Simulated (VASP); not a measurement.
Write the native input for VASP 6.6.1 that does the following.

* Task: single point
* Functional: r2SCAN
* Potentials or basis: VASP PAW PBE potentials, release 64 (Zn, Mo_sv)
* Cutoff: 550 eV
* k mesh: 4 × 4 × 4
* Occupations: gaussian, width 0.1 eV
* Spin: no spin polarisation
* Dipole correction: no
* Further INCAR settings: ALGO = Normal; EDIFF = 1e-06; NBANDS = 52

Zn6Mo:

```
Zn Mo
1.0
     0.00000    3.81372    3.81372
     3.81372    0.00000    3.81372
     3.81372    3.81372    0.00000
Zn Mo
6 1
Direct
  0.50000 0.50000 0.00000
  0.50000 0.00000 0.50000
  0.00000 0.00000 0.50000
  0.00000 0.50000 0.00000
  0.00000 0.50000 0.50000
  0.50000 0.00000 0.00000
  0.00000 0.00000 0.00000
```

These files were run (other wordings do the same):

POSCAR

```
Zn6Mo
1.0
    0.0000000000      3.8137177120      3.8137177120
    3.8137177120      0.0000000000      3.8137177120
    3.8137177120      3.8137177120      0.0000000000
Zn Mo
6 1
Direct
    0.5000000000      0.5000000000      0.0000000000
    0.5000000000      0.0000000000      0.5000000000
    0.0000000000      0.0000000000      0.5000000000
    0.0000000000      0.5000000000      0.0000000000
    0.0000000000      0.5000000000      0.5000000000
    0.5000000000      0.0000000000      0.0000000000
    0.0000000000      0.0000000000      0.0000000000
```

INCAR.step1

```
SYSTEM = Zn6Mo
PREC = Accurate
ENCUT = 550
ISMEAR = 0
SIGMA = 0.1
LREAL = .FALSE.
LASPH = .TRUE.
NELM = 120
NBANDS = 52
GGA = PE
ALGO = Normal
EDIFF = 1E-5
LWAVE = .TRUE.
LCHARG = .FALSE.
GGA_COMPAT = .FALSE.
```

INCAR.step2

```
SYSTEM = Zn6Mo
PREC = Accurate
ENCUT = 550
EDIFF = 1E-6
ISMEAR = 0
SIGMA = 0.1
LREAL = .FALSE.
LASPH = .TRUE.
NELM = 120
ALGO = Normal
ISIF = 2
LWAVE = .FALSE.
LCHARG = .FALSE.
METAGGA = R2SCAN
LMIXTAU = .TRUE.
NBANDS = 52
ISTART = 1
GGA_COMPAT = .FALSE.
```

KPOINTS

```
Automatic mesh
0
G
  4 4 4
  0 0 0
```

Potentials or basis: VASP PAW PBE potentials, release 64 (Zn, Mo_sv).

The run is started by

```sh
$ cat potpaw_PBE.64/Zn/POTCAR potpaw_PBE.64/Mo_sv/POTCAR > POTCAR
$ cp INCAR.step1 INCAR
$ mpirun -np 1 vasp_std > vasp.out
$ cp INCAR.step2 INCAR
$ mpirun -np 1 vasp_std > vasp.out
```

Results of the run:

| Quantity | Value |
| --- | --- |
| Pressure | -0.2 GPa |
| Band gap on the k mesh | zero (bands 43 and 44 overlap by 0.40 eV) |

Caveat: the PAW data sets were made with another functional, which shifts forces and pressure a little.

Wall time 8.8 min on 1 thread of Intel Xeon 8259CL, on a shared host, peak memory 0.3 GiB.
